In cubic Cs₂AgBiBr₆ (Fm-3m), AgBr₆ and BiBr₆ octahedra alternate as the ions do in rock salt and share corners, with caesium in the cavities between them. The cell edge is therefore twice the sum of the Ag–Br and Bi–Br distances. The choice of functional acts mostly on the first: from LDA to PBE, Ag–Br grows from 2.691 to 2.853 Å, Bi–Br only from 2.811 to 2.885 Å.

"The Dawn of Lead‐Free Perovskite Solar Cell: Highly Stable Double Perovskite Cs₂AgBiBr₆ Film" (2017, doi:10.1002/advs.201700759) gives the cell of a film on quartz and the absorption edge of a powder.

| quantity, as the paper describes it | measured | unit | conditions | method | source |
| --- | --- | --- | --- | --- | --- |
| a: cubic cell parameter a | 11.2640 ± 0.0008 | Å | – | X-ray diffraction, Cu K-alpha; solution-processed polycrystalline film on quartz glass, low-pressure assisted … | this paper |
| gap: optical gap from UV-vis absorption | 2.05 | eV | – | UV-vis absorption; powder synthesised from HBr solution | this paper |

The target is a miss of 0.5 % or less on the lattice constant, the main quantity. A tighter aim would be finer than the thermal and zero-point expansion that a static calculation omits, roughly 0.5 to 1 % in a soft halide at room temperature, the likely but unstated temperature of the measurement. The gap is judged apart, because semilocal functionals are expected to put it far too low.

The climb, made with VASP, begins with PBE on a 2×2×2 mesh, a 300 eV cutoff and a bismuth dataset without 5d electrons. It gives 11.515 Å, 2.2 % too long. The later rungs use a 4×4×4 mesh, 600 eV and the 5d electrons, at a quarter to half an hour of CPU time each.

LDA, which tends to overbind, gives 11.005 Å, 2.3 % too short. PBE's gradient correction should cure that, but overshoots to 11.477 Å, or +1.9 %. Only 0.038 Å of the first rung's miss thus came from its settings and dataset. PBEsol, whose gradient correction is adapted to solids, gives 11.187 Å, or −0.7 %, which still misses the target. PBE+D3(BJ) instead keeps PBE and adds the dispersion attraction it lacks. It reaches 11.306 Å, or +0.4 %, and the climb stops.

In its input, `IVDW = 12` switches on the dispersion term and `ISIF = 3` frees the cell. Twice the 5.652956 Å in the final lattice vectors is the lattice constant.

The input:

```
=== INCAR ===
PREC = Accurate
ENCUT = 600
EDIFF = 1E-7
ISMEAR = 0
SIGMA = 0.03
LREAL = False
LASPH = True
NELM = 80
ALGO = Normal
ISIF = 3
LWAVE = False
LCHARG = False
GGA = PE
IVDW = 12
IBRION = 2
NSW = 90
EDIFFG = -0.005
KPAR = 2
=== KPOINTS ===
regular mesh
0
Gamma
  4 4 4
=== POSCAR ===
Cs2AgBiBr6
1.0
    0.0000000000      5.6524693300      5.6524693300
    5.6524693300      0.0000000000      5.6524693300
    5.6524693300      5.6524693300      0.0000000000
  Cs              Ag              Bi              Br
     2     1     1     6
Direct
     0.2500000000000000    0.2500000000000000    0.2500000000000000
     0.7500000000000000    0.7500000000000000    0.7500000000000000
     0.5000000000000000    0.5000000000000000    0.5000000000000000
     1.0000000000000000    0.0000000000000000    0.0000000000000000
     0.2527330972367713    0.7472669027632285    0.2527330972367713
     0.2527330972367713    0.7472669027632285    0.7472669027632285
     0.7472669027632285    0.2527330972367713    0.7472669027632285
     0.7472669027632285    0.2527330972367713    0.2527330972367713
     0.2527330972367713    0.2527330972367713    0.7472669027632285
     0.7472669027632285    0.7472669027632285    0.2527330972367713
=== PAW datasets ===
Cs_sv Ag Bi_d Br (PBE set)
[the cell comes from an earlier relaxation]
```

Run as:

```
mpirun -np 2 vasp_std > vasp.out
```

Printed output ([...] marks what is left out):

```
--- OSZICAR ---
   1 F= -.32033501E+02 E0= -.32033501E+02  d E =-.320335E+02
   2 F= -.32033511E+02 E0= -.32033511E+02  d E =-.109399E-04
--- OUTCAR ---
 Subroutine INISYM returns: Found 48 space group operations
 Found      8 irreducible k-points:
[...]
  in kB      -0.01470    -0.01470    -0.01470    -0.00000     0.00000    -0.00000
  external pressure =       -0.01 kB  Pullay stress =        0.00 kB
[...]
 VOLUME and BASIS-vectors are now :
  energy-cutoff  :      600.00
  volume of cell :      361.29
      direct lattice vectors                 reciprocal lattice vectors
     0.000000000  5.652955741  5.652955741    -0.088449304  0.088449304  0.088449304
     5.652955741  0.000000000  5.652955741     0.088449304 -0.088449304  0.088449304
     5.652955741  5.652955741 -0.000000000     0.088449304  0.088449304 -0.088449304
[...]
 POSITION                                       TOTAL-FORCE (eV/Angst)
      2.82648      2.82648      2.82648        -0.000000      0.000000      0.000000
      8.47943      8.47943      8.47943        -0.000000     -0.000000      0.000000
      5.65296      5.65296      5.65296        -0.000000      0.000000      0.000000
     11.30591     11.30591     11.30591        -0.000000      0.000000      0.000000
      5.65296      2.85769      5.65296        -0.000000      0.003056      0.000000
      8.44822      5.65296      5.65296        -0.003056      0.000000      0.000000
      5.65296      8.44822      5.65296        -0.000000     -0.003056      0.000000
      2.85769      5.65296      5.65296         0.003056      0.000000      0.000000
      5.65296      5.65296      2.85769        -0.000000      0.000000      0.003056
      5.65296      5.65296      8.44822        -0.000000      0.000000     -0.003056
[...]
  FREE ENERGIE OF THE ION-ELECTRON SYSTEM (eV)
  free  energy   TOTEN  =       -32.0335114937 eV
  energy  without entropy=      -32.0335114937  energy(sigma->0) =      -32.03351149
[...]
 reached required accuracy - stopping structural energy minimisation
[...]
```

It took 2.3 min of wall time (4.6 min of CPU time) on 2 MPI ranks of AMD EPYC 9R45 96, shared host; peak memory 0.72 GiB.

The residual pressure is negligible, so the cell is fully relaxed, but the agreement is not earned. Expansion would lengthen a static cell that is already too long, and by the rough estimate above would carry it past the target. If it exceeds about 0.2 %, as is very likely here, PBEsol is the closer of the two. Strain in the film is an unlikely rescue: the paper finds its cell in agreement with earlier powder work. The measured cell from which the calculations started (Crystallography Open Database, entry 4131244) is shorter still, at 11.23 Å, but it was not checked and is good to about 1 % at best, so it cannot decide between the levels.

| quantity | level | computed | measured | computed − measured | CPU time in min (processor) |
| --- | --- | --- | --- | --- | --- |
| cubic lattice constant a (Å) | PBE, coarse k mesh, 300 eV | 11.515 | 11.2640 ± 0.0008 | +0.251 (+2.2 %) | – |
|  | LDA | 11.005 |  | −0.259 (−2.3 %) | – |
|  | PBE | 11.477 |  | +0.213 (+1.9 %) | – |
|  | PBEsol | 11.187 |  | −0.077 (−0.7 %) | – |
|  | PBE+D3(BJ) | 11.306 |  | +0.042 (+0.4 %) | – |
| absorption-edge gap (computed fundamental gap) (eV) | LDA at the PBEsol cell | 1.04 | 2.05 | −1.01 (−49.2 %) | 32 (Xeon 6975P) |
|  | PBE at the PBEsol cell | 1.19 |  | −0.86 (−42.0 %) | 32 (Xeon 6975P) |
|  | PBE+SOC at the PBEsol cell | 1.03 |  | −1.02 (−49.9 %) | 170 (Xeon 6975P) |
|  | r2SCAN at the PBEsol cell | 1.55 |  | −0.50 (−24.4 %) | 85 (Xeon 6975P) |

No level comes near the gap. All four were run at the PBEsol cell, whose small error should shift the gap by at most about 0.1 eV. Spin–orbit coupling, important for bismuth, lowers the PBE gap by 0.16 eV at about five times the CPU time. r2SCAN comes closest, but without that coupling, so its miss of 0.50 eV is probably flattered. By a rough general rule, not tested for this compound, vibrations lower the measured gap by 0.1 to 0.2 eV, which would deepen every miss. The known underestimate of semilocal functionals is the likeliest main cause.

In the r2SCAN run, `METAGGA` sets the functional and `KPOINTS_OPT` adds the path. The gap stands under `fundamental gap`, between X and L, and is indirect. The levels below it are listed by energy, without orbital character.

The input:

```
=== INCAR ===
SYSTEM = Cs2AgBiBr6
PREC = Accurate ; ENCUT = 520
EDIFF = 1E-6 ; ISMEAR = 0
SIGMA = 0.03 ; LREAL = .FALSE.
LASPH = .TRUE. ; NELM = 80
ALGO = Normal ; ISIF = 2
LWAVE = .FALSE. ; LCHARG = .FALSE.
LMAXMIX = 4 ; METAGGA = R2SCAN
LMIXTAU = .TRUE. ; NBANDS = 54
KPAR = 4
=== KPOINTS ===
regular mesh
0
G
  4 4 4
  0 0 0
=== KPOINTS_OPT ===
explicit points
252
Reciprocal
 0.0000000000  0.0000000000  0.0000000000 1
 0.0357142857  0.0000000000  0.0357142857 1
 0.0714285714  0.0000000000  0.0714285714 1
 0.1071428571  0.0000000000  0.1071428571 1
 0.1428571429  0.0000000000  0.1428571429 1
 0.1785714286  0.0000000000  0.1785714286 1
[...]
=== POSCAR ===
Cs2AgBiBr6
1.0
    0.0000000000      5.5936098718      5.5936098718
    5.5936098718      0.0000000000      5.5936098718
    5.5936098718      5.5936098718      0.0000000000
  Cs              Ag              Bi              Br
     2     1     1     6
Direct
     0.2500000000000000    0.2500000000000000    0.2500000000000000
     0.7500000000000000    0.7500000000000000    0.7500000000000000
     0.5000000000000000    0.5000000000000000    0.5000000000000000
     0.0000000000000000    0.0000000000000000    0.0000000000000000
     0.2539881990043966    0.7460118009956034    0.2539881990043966
     0.2539881990043966    0.7460118009956034    0.7460118009956034
     0.7460118009956034    0.2539881990043966    0.7460118009956034
     0.7460118009956034    0.2539881990043966    0.2539881990043966
     0.2539881990043966    0.2539881990043966    0.7460118009956034
     0.7460118009956034    0.7460118009956034    0.2539881990043966
=== PAW datasets ===
Cs_sv Ag Bi_d Br (PBE set)
[the cell comes from an earlier relaxation]
```

Command:

```
mpirun -np 4 vasp_std > vasp.out
```

Output ([...] marks what is left out):

```
--- OUTCAR ---
 Subroutine INISYM returns: Found 48 space group operations
 Found      8 irreducible k-points:
   k-points           NKPTS =      8   k-points in BZ     NKDIM =      8   number of bands    NBANDS=     54
[...]
 Fermi energy:         1.5094721433
[...]
 val. band max:        1.3206296101   @ k =   0.5000   0.5000   0.0000
 cond. band min:       2.8702054868   @ k =   0.5000   0.0000   0.0000
 fundamental gap:      1.5495758766
[...]
[levels in eV at the symmetry points, from vasprun.xml: the highest filled | the lowest empty]
  Γ    -0.0972  -0.0972   0.6467   0.6467  |   3.8063   3.8063   3.8063
  K    -0.4078  -0.2718   0.2665   1.0947  |   3.8972   4.5512   4.7891
  L    -0.4233  -0.2561  -0.0326  -0.0326  |   2.8702   5.1806   5.1806
  U    -0.4078  -0.2718   0.2665   1.0947  |   3.8972   4.5512   4.7891
  W    -0.3540  -0.3540   0.0027   1.2134  |   4.2387   4.4810   4.4810
  X    -0.4151  -0.1152   0.6407   1.3207  |   4.2885   4.2885   4.6369
  valence top 1.3207, conduction bottom 2.8702 over the mesh and all further points
```

Time: 22 min of wall time (85 min of CPU time) on 4 MPI ranks of Intel Xeon 6975P-C (Granite Rapids), shared host; peak memory 0.77 GiB.

One further level was relaxed.

| quantity | level | computed | measured | computed − measured |
| --- | --- | --- | --- | --- |
| cubic lattice constant a (Å) | r2SCAN | 11.343 | 11.2640 ± 0.0008 | +0.079 (+0.7 %) |

r2SCAN misses the target for the cell by about as much as PBEsol, on the side that expansion makes worse. It has both rows, whereas PBEsol and PBE+D3(BJ) had no band run. The relaxations do give a gap on their mesh, which contains X and L, each in its own cell and without spin–orbit coupling: 1.10 eV in PBEsol, 1.25 in PBE+D3(BJ), 1.33 in PBE and 1.65 in r2SCAN, all still far below 2.05 eV.

The largest doubt is what the 2.05 eV edge measures. The film's luminescence at 2.01 eV and its absorption tail to 610 nm lie close to it, which suits an indirect edge. The paper's main text does not say whether it was extracted as a direct or an indirect edge. Had it been taken as a direct one, the computed direct gaps would be the partners: 2.17 eV in LDA, 2.30 in PBE, 1.73 with spin–orbit coupling and 2.66 in r2SCAN. Only the three without that coupling lie above the measured edge, and in PBE the coupling takes 0.57 eV off the direct gap, so the near match of LDA would not be earned. The paper tentatively assigns a film peak at 438 nm to an exciton bound by 220 meV, but that peak lies far above the edge and does not show how much excitons lower it. The computed optical spectrum was too spiky to place the peak. The hybrid calculations did not finish in time, TB-mBJ did not converge, and its spin–orbit version timed out. Analysing the powder spectrum for both a direct and an indirect edge would be the plainest test; a completed hybrid calculation with spin–orbit coupling would help by showing which of the two gaps lies nearer to 2.05 eV.
